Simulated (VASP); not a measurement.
A run of VASP 6.6.1:

Contents of INCAR:

```
PREC     = Accurate       # precision mode
ENCUT    = 500            # plane-wave cutoff, eV
EDIFF    = 1E-6           # SCF threshold, eV
ISMEAR   = 0              # smearing method
SIGMA    = 0.1            # smearing width, eV
LREAL    = F              # projectors in reciprocal space
LASPH    = T              # aspherical terms in the spheres
NELM     = 100            # most SCF steps
ALGO     = Normal         # electronic algorithm
ISIF     = 2              # what is computed and relaxed
LWAVE    = F              # write WAVECAR
LCHARG   = T              # write CHGCAR
GGA      = PS             # functional
LELF     = T              # ELF
LVHAR    = T
```

KPOINTS

```
regular mesh
0
Gamma
  5 6 5
```

Contents of POSCAR:

```
MgTi
5.248
    0.999990853659      0.000000000000      0.000000000000
    0.000000000000      0.934141768293      0.000000000000
    0.000000000000      0.000000000000      1.154214939024
Ti Mg
4 4
Direct
    0.9153620000      0.7500000000      0.3743010000
    0.4153620000      0.7500000000      0.1256990000
    0.5846380000      0.2500000000      0.8743010000
    0.0846380000      0.2500000000      0.6256990000
    0.9162550000      0.7500000000      0.8748080000
    0.4162550000      0.7500000000      0.6251920000
    0.5837450000      0.2500000000      0.3748080000
    0.0837450000      0.2500000000      0.1251920000
```

Potentials or basis: VASP PAW PBE potentials, release 64 (Ti, Mg).

Launch:

```console
$ cat potpaw_PBE.64/Ti/POTCAR potpaw_PBE.64/Mg/POTCAR > POTCAR
$ mpirun -np 1 vasp_std > vasp.out
```

Hardware: 1 thread of Intel(R) Xeon(R) 6975P-C (Granite Rapids), with other jobs on the host.

Problem. Estimate the wall time of this run.

Solution. Wall time 38 s on 1 thread of Intel(R) Xeon(R) 6975P-C (Granite Rapids), with other jobs on the host, peak memory 0.29 GiB. Counts: scf iterations 13, k points 36.
